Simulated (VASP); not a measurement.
# In2Ag (I4/mcm) in VASP: single point with r2SCAN

Aim: the single point of In2Ag with r2SCAN.

Everything below comes from runs of VASP 6.6.1. Logs are shortened: lines on timing, memory, paths and dates and some standing lists are left out, and cuts for length are marked.

## 1. The cell of the first run

Symmetry: I4/mcm, No. 140, tetragonal system. Conventional cell: a = 7.063 Å, b = 7.063 Å, c = 5.940 Å, α = 90.00°, β = 90.00°, γ = 90.00°. In (site symmetry m2m) has 4 Ag at 3.05 Å and 11 In at 3.12 to 3.77 Å within 4.0 Å. Within 3.9 Å of Ag (site symmetry 422) lie 2 Ag at 2.97 Å and 8 In at 3.05 Å.

## 2. Single point, r2SCAN (24.69 Å³/atom)

Input file POSCAR:

```
In2Ag
1.0
   -3.5313594938      3.5313594938      2.9699403472
    3.5313594938     -3.5313594938      2.9699403472
    3.5313594938      3.5313594938     -2.9699403472
In Ag
4 2
Direct
    0.1563192285      0.6563192285      0.8126384569
    0.6563192285      0.8436807715      0.5000000000
    0.8436807715      0.3436807715      0.1873615431
    0.3436807715      0.1563192285      0.5000000000
    0.7500000000      0.7500000000      0.0000000000
    0.2500000000      0.2500000000      0.0000000000
```

Input file INCAR.step1:

```
SYSTEM = In2Ag
ALGO = Normal ; EDIFF = 1E-4
ENCUT = 520 ; GGA = PE
ISMEAR = 0 ; LASPH = .True.
LCHARG = .False. ; LREAL = .False.
LWAVE = .True. ; NBANDS = 46
NELM = 60 ; PREC = Accurate
SIGMA = 0.1
```

Input file INCAR.step2:

```
SYSTEM = In2Ag
ALGO = Normal ; EDIFF = 1E-6
ENCUT = 520 ; ISIF = 2
ISMEAR = 0 ; ISTART = 1
LASPH = .True. ; LCHARG = .True.
LELF = .True. ; LMIXTAU = .True.
LREAL = .False. ; LVHAR = .True.
LWAVE = .False. ; METAGGA = R2SCAN
NBANDS = 46 ; NELM = 60
PREC = Accurate ; SIGMA = 0.1
```

Input file KPOINTS:

```
k-points
0
Gamma
  8 8 8
  0 0 0
```

Potentials or basis: VASP PAW PBE potentials, release 64 (In_d, Ag).

On the command line:

```
$ cat potpaw_PBE.64/In_d/POTCAR potpaw_PBE.64/Ag/POTCAR > POTCAR
$ cp INCAR.step1 INCAR
$ mpirun -np 1 vasp_std > vasp.out
$ cp INCAR.step2 INCAR
$ mpirun -np 1 vasp_std > vasp.out
```

OUTCAR:

```text
SYSTEM = In2Ag
   EDIFF = 1E-6
   ENCUT = 520
   ISIF = 2
   ISMEAR = 0
   ISTART = 1
   LASPH = .True.
   LREAL = .False.
   METAGGA = R2SCAN
   NELM = 60
   PREC = Accurate

 ion  position               nearest neighbor table
   1  0.156  0.656  0.813-   5 3.05   6 3.05   5 3.05   6 3.05   3 3.12   3 3.51   3 3.51   4 3.70
                             2 3.70   2 3.70   4 3.70   4 3.77   2 3.77   2 3.77   4 3.77
   2  0.656  0.844  0.500-   5 3.05   5 3.05   6 3.05   6 3.05   4 3.12   4 3.51   4 3.51   3 3.70
                             1 3.70   1 3.70   3 3.70   1 3.77   3 3.77   1 3.77   3 3.77
   3  0.844  0.344  0.187-   5 3.05   6 3.05   5 3.05   6 3.05   1 3.12   1 3.51   1 3.51   2 3.70
                             4 3.70   4 3.70   2 3.70   4 3.77   2 3.77   4 3.77   2 3.77
   4  0.344  0.156  0.500-   6 3.05   6 3.05   5 3.05   5 3.05   2 3.12   2 3.51   2 3.51   3 3.70
                             1 3.70   1 3.70   3 3.70   1 3.77   3 3.77   3 3.77   1 3.77
   5  0.750  0.750  0.000-   6 2.97   6 2.97   2 3.05   2 3.05   4 3.05   4 3.05   1 3.05   3 3.05
                             3 3.05   1 3.05
   6  0.250  0.250  0.000-   5 2.97   5 2.97   4 3.05   4 3.05   2 3.05   2 3.05   3 3.05   1 3.05
                             1 3.05   3 3.05

  LATTYP: Found a body centered tetragonal cell.
 ALAT       =     7.0627189876
 C/A-ratio  =     0.8410189765

  Lattice vectors:

 A1 = (  -3.5313594938,   3.5313594938,   2.9699403472)
 A2 = (   3.5313594938,  -3.5313594938,   2.9699403472)
 A3 = (   3.5313594938,   3.5313594938,  -2.9699403472)

Analysis of symmetry for initial positions (statically):
=====================================================================
 Subroutine PRICEL returns:
 Original cell was already a primitive cell.

 Routine SETGRP: Setting up the symmetry group for a
 body centered tetragonal supercell.

 Subroutine GETGRP returns: Found 16 space group operations
 (whereof  8 operations were pure point group operations)
 out of a pool of 16 trial point group operations.

The static configuration has the point symmetry C_4h.
 The point group associated with its full space group is D_4h.

Analysis of symmetry for dynamics (positions and initial velocities):
=====================================================================
 Subroutine PRICEL returns:
 Original cell was already a primitive cell.

 Routine SETGRP: Setting up the symmetry group for a
 body centered tetragonal supercell.

 Subroutine GETGRP returns: Found 16 space group operations
 (whereof  8 operations were pure point group operations)
 out of a pool of 16 trial point group operations.

The dynamic configuration has the point symmetry C_4h.
 The point group associated with its full space group is D_4h.

 Subroutine INISYM returns: Found 16 space group operations
 (whereof  8 operations are pure point group operations),
 and found     1 'primitive' translations

----------------------------------------------------------------------------------------

                                     Primitive cell

  volume of cell :     148.1466

  direct lattice vectors                    reciprocal lattice vectors
    -3.531359494  3.531359494  2.969940347     0.000000000  0.141588530  0.168353550
     3.531359494 -3.531359494  2.969940347     0.141588530  0.000000000  0.168353550
     3.531359494  3.531359494 -2.969940347     0.141588530  0.141588530  0.000000000

  length of vectors
     5.810468605  5.810468605  5.810468605     0.219977793  0.219977793  0.200236420

  position of ions in fractional coordinates (direct lattice)
     0.156319229  0.656319229  0.812638457
     0.656319229  0.843680771  0.500000000
     0.843680771  0.343680771  0.187361543
     0.343680771  0.156319229  0.500000000
     0.750000000  0.750000000  0.000000000
     0.250000000  0.250000000  0.000000000

  ion indices of the primitive-cell ions
   primitive index   ion index
                 1           1
                 2           2
                 3           3
                 4           4
                 5           5
                 6           6

----------------------------------------------------------------------------------------

 KPOINTS: k-points

Automatic generation of k-mesh.
 Grid dimensions read from file:
 generate k-points for:    8    8    8

 Generating k-lattice:

  Cartesian coordinates                     Fractional coordinates (reciprocal lattice)
     0.000000000  0.017698566  0.021044194     0.125000000  0.000000000 -0.000000000
     0.017698566  0.000000000  0.021044194     0.000000000  0.125000000 -0.000000000
     0.017698566  0.017698566  0.000000000     0.000000000  0.000000000  0.125000000

  Length of vectors
     0.027497224  0.027497224  0.025029552

  Shift w.r.t. Gamma in fractional coordinates (k-lattice)
     0.000000000  0.000000000  0.000000000

 Subroutine IBZKPT returns following result:
 ===========================================

 Found     59 irreducible k-points:

 Following reciprocal coordinates:
            Coordinates               Weight
  0.000000  0.000000  0.000000      1.000000
  0.125000 -0.000000  0.000000      8.000000
  0.250000 -0.000000  0.000000      8.000000
  0.375000 -0.000000  0.000000      8.000000
  0.500000 -0.000000  0.000000      4.000000
  0.125000  0.125000  0.000000      8.000000
[... 16 lines left out ...]
  0.250000  0.125000  0.125000     16.000000
  0.375000  0.125000  0.125000      8.000000
 [... further k-points ...]
   k-points           NKPTS =     59   k-points in BZ     NKDIM =     59   number of bands    NBANDS=     46
   number of dos      NEDOS =    301   number of ions     NIONS =      6
   total plane-waves  NPLWV = 110592
   dimension x,y,z NGX =    48 NGY =   48 NGZ =   48
   dimension x,y,z NGXF=    96 NGYF=   96 NGZF=   96
   ions per type =               4   2
   NGX,Y,Z   is equivalent  to a cutoff of  13.73, 13.73, 13.73 a.u.
   NGXF,Y,Z  is equivalent  to a cutoff of  27.47, 27.47, 27.47 a.u.
 SYSTEM =  In2Ag
   PREC   = accura    normal or accurate (medium, high low for compatibility)
   ISTART =      1    job   : 0-new  1-cont  2-samecut
   ICHARG =      0    charge: 1-file 2-atom 10-const
   ISPIN  =      1    spin polarized calculation?
   LNONCOLLINEAR =      F non collinear calculations
   LSORBIT =      F    spin-orbit coupling
   LASPH  =      T    aspherical Exc in radial PAW
   ENCUT  =  520.0 eV  38.22 Ry    6.18 a.u.  10.80 10.80 10.80*2*pi/ulx,y,z
   NELM   =     60;   NELMIN=  2; NELMDL=  0     # of ELM steps
   EDIFF  = 0.1E-05   stopping-criterion for ELM
   LREAL  =      F    real-space projection
[... 7 lines left out ...]
   TEBEG  =    0.0;   TEEND  =   0.0 temperature during run
   PSTRESS=    0.0 pullay stress
   NELECT =      74.0000    total number of electrons
   NUPDOWN=      -1.0000    fix difference up-down
   EMIN   =  10.00;   EMAX   =-10.00  energy-range for DOS
   EFERMI =   0.00;   METHOD = LEGACY
   ISMEAR =     0;   SIGMA  =   0.10  broadening in eV -4-tet -1-fermi 0-gaus
   EFERMI_NEDOS =   21; number of points for ismear=-14 and -15
   IALGO  =     38    algorithm
   IMIX   =      4    mixing-type and parameters
     AMIX     =   0.40;   BMIX     =  1.00
     AMIX_MAG =   1.60;   BMIX_MAG =  1.00
  volume/ion in A,a.u.               =      24.69       166.62
  Fermi-wavevector in a.u.,A,eV,Ry     =   1.298937  2.454636 22.956271  1.687238
  Thomas-Fermi vector in A             =   2.430233
   LORBIT       =      0    0 simple, 1 ext, 2 COOP (PROOUT), +10 PAW based schemes
   METAGGA = R2SCAN    functional components
   LHFCALC =     F    Hartree Fock is set to
   AEXX    =    0.0000 exact exchange contribution
   IVDW    =     0    specifies the selected vdW correction
   LEPSILON=     F    determine dielectric tensor
   LRPA    =     F    only Hartree local field effects (RPA)
 non-spin polarized calculation
 Gauss-broadening in eV      SIGMA  =   0.10
  energy-cutoff  :      520.00
  volume of cell :      148.15
 maximum number of plane-waves:      4012
 NGX is ok and might be reduce to    48
   NGX = 21   NGY = 21   NGZ = 21

 number of electron      73.9999972 magnetization

 Free energy of the ion-electron system (eV)
  ---------------------------------------------------
  ext. energy  EPLUGINS =         0.00000000
  ---------------------------------------------------
  free energy    TOTEN  =      -133.04603902 eV

  energy without entropy =     -133.03060631  energy(sigma->0) =     -133.03832267

 E-fermi :   6.9705     XC(G=0): -11.1690

 val. band max:        6.9666074668   @ k =   0.3750   0.3750   0.1250
 cond. band min:       6.9778096529   @ k =  -0.2500   0.3750   0.2500
 fundamental gap:      0.0112021861
 Fermi energy:         6.9704973171

 k-point     1 :       0.0000    0.0000    0.0000
  band No.  band energies     occupation
      1      -8.1987      2.00000
      2      -8.1970      2.00000
      3      -8.1785      2.00000
      4      -8.1569      2.00000
      5      -8.1569      2.00000
      6      -8.1382      2.00000
[... 38 lines left out ...]
     45      12.1913      0.00000
     46      12.6725      0.00000

 k-point     2 :       0.1250   -0.0000    0.0000
  band No.  band energies     occupation
      1      -8.2065      2.00000
      2      -8.1883      2.00000
      3      -8.1859      2.00000
      4      -8.1650      2.00000
      5      -8.1516      2.00000
      6      -8.1477      2.00000
[... 38 lines left out ...]
     45      12.2528      0.00000
     46      12.7897      0.00000

 k-point     3 :       0.2500   -0.0000    0.0000
  band No.  band energies     occupation
      1      -8.2174      2.00000
      2      -8.2016      2.00000
      3      -8.1939      2.00000
      4      -8.1596      2.00000
      5      -8.1411      2.00000
      6      -8.1335      2.00000
[... 1018 lines left out ...]
     45      12.1291      0.00000
     46      12.4660      0.00000

 k-point    24 :       0.3750    0.1250    0.1250
  band No.  band energies     occupation
      1      -8.2207      2.00000
      2      -8.2207      2.00000
      3      -8.1776      2.00000
      4      -8.1776      2.00000
      5      -8.1409      2.00000
      6      -8.1409      2.00000
[... 38 lines left out ...]
     45      11.9520      0.00000
     46      11.9520      0.00000

 [... further k-points ...]

------------------------ aborting loop because EDIFF is reached ----------------------------------------

  FORCE on cell =-STRESS in cart. coord.  units (eV):
  Direction    XX          YY          ZZ          XY          YZ          ZX
  --------------------------------------------------------------------------------------
  -------------------------------------------------------------------------------------
  Total       -4.0549241     -4.0549241     -3.9602040      0.0000000      0.0000000      0.0000000
  in kB      -43.8532450    -43.8532450    -42.8288648      0.0000000      0.0000000      0.0000000
  external PRESSURE =     -43.5117849 kB  Pullay stress =       0.0000000 kB

 VOLUME and BASIS-vectors are now :
 -----------------------------------------------------------------------------
  energy-cutoff  :      520.00
  volume of cell :      148.15
      direct lattice vectors                 reciprocal lattice vectors
    -3.531359494  3.531359494  2.969940347     0.000000000  0.141588530  0.168353550
     3.531359494 -3.531359494  2.969940347     0.141588530  0.000000000  0.168353550
     3.531359494  3.531359494 -2.969940347     0.141588530  0.141588530  0.000000000

 POSITION                                       TOTAL-FORCE (eV/Angst)
 -----------------------------------------------------------------------------------
      4.63540      1.10404      0.00000         0.004434      0.004434     -0.000000
      2.42732      1.10404      2.96994        -0.004434      0.004434      0.000000
     -1.10404      2.42732      2.96994        -0.004434     -0.004434      0.000000
      1.10404      2.42732      0.00000         0.004434     -0.004434     -0.000000
      0.00000      0.00000      4.45491         0.000000      0.000000     -0.000000
      0.00000      0.00000      1.48497        -0.000000      0.000000     -0.000000
 -----------------------------------------------------------------------------------
    total drift:                                0.000000      0.000000     -0.000000

  FREE ENERGIE OF THE ION-ELECTRON SYSTEM (eV)
  ---------------------------------------------------
  free  energy   TOTEN  =      -133.0460390240 eV

  energy  without entropy=     -133.0306063074  energy(sigma->0) =     -133.03832267
```

Run time: 17 min. Hardware: 1 thread of AMD EPYC 9R45 (Zen 5), shared host; peak memory 0.54 GiB.

What came out:

```yaml
Free_energy: -133.0460 eV
Pressure: -4.4 GPa
Largest_force: 0.006 eV/Å
Band_gap_on_the_k_mesh: zero (bands 37 and 38 overlap by 2.68 eV)
```

Forces on the atoms (eV/Å):
```
In   0.004  0.004  0.000
In  -0.004  0.004  0.000
In  -0.004 -0.004  0.000
In   0.004 -0.004  0.000
Ag   0.000  0.000  0.000
Ag   0.000  0.000  0.000
```

Stress tensor (GPa, compression positive):
```
-4.39  0.00  0.00
 0.00 -4.39  0.00
 0.00  0.00 -4.28
```

Caveat: the cell stands under tension; the PAW data sets were made with another functional, which shifts forces and pressure a little; spin-orbit coupling is left out, which moves the levels of the heavy elements.
